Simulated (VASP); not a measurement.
# GdIn (Pm-3m) in VASP: further runs, part 2 of 3

VASP 6.6.1. Earlier steps stand in the parts before.

## Step 3: Single point, LDA, collinear spin, typed start

INCAR

```
SYSTEM = GdIn
  PREC = Accurate
  ENCUT = 520
  EDIFF = 1E-6
  ISMEAR = -1
  SIGMA = 0.05
  LREAL = .FALSE.
  LASPH = .TRUE.
  NELM = 150
  ALGO = Normal
  ISIF = 2
  LWAVE = .FALSE.
  LCHARG = .FALSE.
  ISPIN = 2
  MAGMOM = 7 0
  LORBIT = 11
  LMAXMIX = 6
  GGA = CA
  NBANDS = 26
```

KPOINTS

```
regular mesh
0
G
  9 9 9
  0 0 0
```

POSCAR

```
GdIn
1.0
    3.7996589700      0.0000000000      0.0000000000
    0.0000000000      3.7996589700      0.0000000000
    0.0000000000      0.0000000000      3.7996589700
Gd In
1 1
Direct
    0.0000000000      0.0000000000      0.0000000000
    0.5000000000      0.5000000000      0.5000000000
```

Potentials or basis: VASP PAW PBE potentials, release 64 (Gd, In_d).

The run is started by

```console
> cat potpaw_PBE.64/Gd/POTCAR potpaw_PBE.64/In_d/POTCAR > POTCAR
> mpirun -np 1 vasp_std > vasp.out
```

OUTCAR:

```text
SYSTEM = GdIn
   PREC = Accurate
   ENCUT = 520
   EDIFF = 1E-6
   ISMEAR = -1
   LREAL = .FALSE.
   LASPH = .TRUE.
   NELM = 150
   ISIF = 2
   ISPIN = 2
   LORBIT = 11
   GGA = CA

 ion  position               nearest neighbor table
   1  0.000  0.000  0.000-   2 3.29   2 3.29   2 3.29   2 3.29   2 3.29   2 3.29   2 3.29   2 3.29

   2  0.500  0.500  0.500-   1 3.29   1 3.29   1 3.29   1 3.29   1 3.29   1 3.29   1 3.29   1 3.29

  LATTYP: Found a simple cubic cell.
 ALAT       =     3.7996589700

  Lattice vectors:

 A1 = (   3.7996589700,   0.0000000000,   0.0000000000)
 A2 = (   0.0000000000,   3.7996589700,   0.0000000000)
 A3 = (   0.0000000000,   0.0000000000,   3.7996589700)

Analysis of symmetry for initial positions (statically):
=====================================================================
 Subroutine PRICEL returns:
 Original cell was already a primitive cell.

 Routine SETGRP: Setting up the symmetry group for a
 simple cubic supercell.

 Subroutine GETGRP returns: Found 48 space group operations
 (whereof 48 operations were pure point group operations)
 out of a pool of 48 trial point group operations.

The static configuration has the point symmetry O_h .

Analysis of symmetry for dynamics (positions and initial velocities):
=====================================================================
 Subroutine PRICEL returns:
 Original cell was already a primitive cell.

 Routine SETGRP: Setting up the symmetry group for a
 simple cubic supercell.

 Subroutine GETGRP returns: Found 48 space group operations
 (whereof 48 operations were pure point group operations)
 out of a pool of 48 trial point group operations.

The dynamic configuration has the point symmetry O_h .

Analysis of structural, dynamic, and magnetic symmetry:
=====================================================================
 Subroutine PRICEL returns:
 Original cell was already a primitive cell.

 Routine SETGRP: Setting up the symmetry group for a
 simple cubic supercell.

 Subroutine GETGRP returns: Found 48 space group operations
 (whereof 48 operations were pure point group operations)
 out of a pool of 48 trial point group operations.

The overall configuration has the point symmetry O_h .

 Subroutine INISYM returns: Found 48 space group operations
 (whereof 48 operations are pure point group operations),
 and found     1 'primitive' translations

----------------------------------------------------------------------------------------

                                     Primitive cell

  volume of cell :      54.8572

  direct lattice vectors                    reciprocal lattice vectors
     3.799658970  0.000000000  0.000000000     0.263181514  0.000000000  0.000000000
     0.000000000  3.799658970  0.000000000     0.000000000  0.263181514  0.000000000
     0.000000000  0.000000000  3.799658970     0.000000000  0.000000000  0.263181514

  length of vectors
     3.799658970  3.799658970  3.799658970     0.263181514  0.263181514  0.263181514

  position of ions in fractional coordinates (direct lattice)
     0.000000000  0.000000000  0.000000000
     0.500000000  0.500000000  0.500000000

[... 68 lines left out ...]
   ISTART =      0    job   : 0-new  1-cont  2-samecut
   ICHARG =      2    charge: 1-file 2-atom 10-const
   ISPIN  =      2    spin polarized calculation?
   LNONCOLLINEAR =      F non collinear calculations
   LSORBIT =      F    spin-orbit coupling
   LASPH  =      T    aspherical Exc in radial PAW
   ENCUT  =  520.0 eV  38.22 Ry    6.18 a.u.   7.06  7.06  7.06*2*pi/ulx,y,z
   NELM   =    150;   NELMIN=  2; NELMDL= -5     # of ELM steps
   EDIFF  = 0.1E-05   stopping-criterion for ELM
   LREAL  =      F    real-space projection
   EDIFFG = 0.1E-04   stopping-criterion for IOM
   NSW    =      0    number of steps for IOM
   IBRION =     -1    ionic relax: 0-MD 1-quasi-New 2-CG
   NFREE  =      0    steps in history (QN), initial steepest desc. (CG)
   ISIF   =      2    stress and relaxation
   ISYM   =      2    0-nonsym 1-usesym 2-fastsym
   POTIM  = 0.5000    time-step for ionic-motion
   TEBEG  =    0.0;   TEEND  =   0.0 temperature during run
   PSTRESS=    0.0 pullay stress
   NELECT =      31.0000    total number of electrons
   NUPDOWN=      -1.0000    fix difference up-down
   EMIN   =  10.00;   EMAX   =-10.00  energy-range for DOS
   EFERMI =   0.00;   METHOD = LEGACY
   ISMEAR =    -1;   SIGMA  =   0.05  broadening in eV -4-tet -1-fermi 0-gaus
   EFERMI_NEDOS =   21; number of points for ismear=-14 and -15
   IALGO  =     38    algorithm
   IMIX   =      4    mixing-type and parameters
     AMIX     =   0.40;   BMIX     =  1.00
     AMIX_MAG =   1.60;   BMIX_MAG =  1.00
  volume/ion in A,a.u.               =      27.43       185.10
  Fermi-wavevector in a.u.,A,eV,Ry     =   1.353477  2.557700 24.924501  1.831899
  Thomas-Fermi vector in A             =   2.480729
   LORBIT       =     11    0 simple, 1 ext, 2 COOP (PROOUT), +10 PAW based schemes
   GGA     = CA    functional components
   LHFCALC =     F    Hartree Fock is set to
   AEXX    =    0.0000 exact exchange contribution
   IVDW    =     0    specifies the selected vdW correction
   LEPSILON=     F    determine dielectric tensor
   LRPA    =     F    only Hartree local field effects (RPA)
 spin polarized calculation
  energy-cutoff  :      520.00
  volume of cell :       54.86
 maximum number of plane-waves:      1498
   NGX = 15   NGY = 15   NGZ = 15

 number of electron      30.9999982 magnetization       7.1264798

 Free energy of the ion-electron system (eV)
  ---------------------------------------------------
  ext. energy  EPLUGINS =         0.00000000
  ---------------------------------------------------
  free energy    TOTEN  =       -16.01663327 eV

  energy without entropy =      -15.99867555  energy(sigma->0) =      -16.00765441

 E-fermi :   5.2772     XC(G=0): -10.7316

 val. band max:        5.2461951854   @ k =   0.4444   0.1111   0.0000
 cond. band min:       5.2850623346   @ k =   0.3333   0.3333   0.2222
 fundamental gap:      0.0388671491
 Fermi energy:         5.2772489259

 spin component 1

 k-point     1 :       0.0000    0.0000    0.0000
  band No.  band energies     occupation
      1     -39.5642      1.00000
      2     -17.0775      1.00000
      3     -17.0775      1.00000
      4     -17.0775      1.00000
      5      -8.9356      1.00000
      6      -8.9356      1.00000
[... 685 lines left out ...]
     25      11.1489      0.00000
     26      12.4703      0.00000

 [... further k-points ...]

 spin component 2

 k-point     1 :       0.0000    0.0000    0.0000
  band No.  band energies     occupation
      1     -36.7169      1.00000
      2     -14.9573      1.00000
      3     -14.9573      1.00000
      4     -14.9573      1.00000
      5      -8.9383      1.00000
      6      -8.9383      1.00000
[... 685 lines left out ...]
     25      11.9168      0.00000
     26      13.1135      0.00000

 [... further k-points ...]

------------------------ aborting loop because EDIFF is reached ----------------------------------------

  FORCE on cell =-STRESS in cart. coord.  units (eV):
  Direction    XX          YY          ZZ          XY          YZ          ZX
  --------------------------------------------------------------------------------------
  -------------------------------------------------------------------------------------
  Total       -1.5510989     -1.5510989     -1.5510989      0.0000000     -0.0000000      0.0000000
  in kB      -45.3018802    -45.3018802    -45.3018802      0.0000000     -0.0000000      0.0000000
  external PRESSURE =     -45.3018802 kB  Pullay stress =       0.0000000 kB

 VOLUME and BASIS-vectors are now :
 -----------------------------------------------------------------------------
  energy-cutoff  :      520.00
  volume of cell :       54.86
      direct lattice vectors                 reciprocal lattice vectors
     3.799658970  0.000000000  0.000000000     0.263181514  0.000000000  0.000000000
     0.000000000  3.799658970  0.000000000     0.000000000  0.263181514  0.000000000
     0.000000000  0.000000000  3.799658970     0.000000000  0.000000000  0.263181514

 POSITION                                       TOTAL-FORCE (eV/Angst)
 -----------------------------------------------------------------------------------
      0.00000      0.00000      0.00000         0.000000      0.000000      0.000000
      1.89983      1.89983      1.89983         0.000000      0.000000      0.000000
 -----------------------------------------------------------------------------------
    total drift:                                0.000000      0.000000      0.000000

  FREE ENERGIE OF THE ION-ELECTRON SYSTEM (eV)
  ---------------------------------------------------
  free  energy   TOTEN  =       -16.0166332673 eV

  energy  without entropy=      -15.9986755503  energy(sigma->0) =      -16.00765441

 total charge

# of ion       s       p       d       f       tot
--------------------------------------------------
    1        2.033   5.559   0.522   7.076  15.191
    2        0.942   0.729   9.831   0.000  11.502
--------------------------------------------------
tot          2.975   6.289  10.353   7.076  26.693

 magnetization (x)

# of ion       s       p       d       f       tot
--------------------------------------------------
    1        0.000  -0.055   0.140   6.705   6.791
    2       -0.014  -0.009   0.004   0.000  -0.019
--------------------------------------------------
tot         -0.014  -0.063   0.144   6.705   6.772
```

OSZICAR:

```text
N       E                     dE             d eps       ncg     rms          rms(c)
DAV:   1     0.221017832103E+03    0.22102E+03   -0.12332E+04  4872   0.577E+03
DAV:   2     0.262524739186E+02   -0.19477E+03   -0.16870E+03  4540   0.445E+02
DAV:   3    -0.104181823534E+02   -0.36671E+02   -0.35677E+02  5252   0.159E+02
[... 13 lines left out ...]
DAV:  17    -0.160173754938E+02    0.10277E-02   -0.70496E-04  6084   0.534E-01    0.724E-01
DAV:  18    -0.160166096138E+02    0.76588E-03   -0.11657E-03  4514   0.826E-01    0.179E-01
DAV:  19    -0.160166267481E+02   -0.17134E-04   -0.35662E-04  7064   0.206E-01    0.276E-01
DAV:  20    -0.160166341914E+02   -0.74432E-05   -0.39502E-05  6014   0.422E-02    0.305E-01
DAV:  21    -0.160166332673E+02    0.92404E-06   -0.26002E-06  4318   0.156E-02
   1 F= -.16016633E+02 E0= -.16007654E+02  d E =-.179577E-01  mag=     7.1263
```

stdout:

```text
POSCAR found type information on POSCAR GdIn
 POSCAR found :  2 types and       2 ions
 scaLAPACK will be used
 -----------------------------------------------------------------------------
|                                                                             |
|                                                                             |
|     You enforced a specific xc type in the INCAR file but a different       |
|     I HOPE YOU KNOW WHAT YOU ARE DOING!                                     |
|                                                                             |
 -----------------------------------------------------------------------------

 LDA part: xc-table for (Slater(with rela. corr.)+CA(PZ))
 , standard interpolation
 POSCAR, INCAR and KPOINTS ok, starting setup
 FFT: planning ... GRIDC
 FFT: planning ... GRID_SOFT
 FFT: planning ... GRID
 WAVECAR not read
 entering main loop
```

Run time: 75 s. Hardware: 1 thread of AMD EPYC 9R45 (Zen 5), shared host; peak memory 0.19 GiB.

What came out:

```yaml
Free_energy: -16.0166 eV
Pressure: -4.5 GPa
Band_gap_on_the_k_mesh: none (metal or under the smearing width)
Net_moment: 7.13 μB per cell
Site_moments: Gd +6.79; In -0.02 μB
Valence_electrons_inside_the_program's_atomic_spheres: Gd 15.19; In 11.50
```

Caveat: the PAW data sets were made with another functional, which shifts forces and pressure a little; spin-orbit coupling is left out, which moves the levels of the heavy elements; without U or exact exchange the f levels are misplaced, which can shift volumes. The state reached can hang on the start; a lower one may exist.

[end of part 2 of 3]
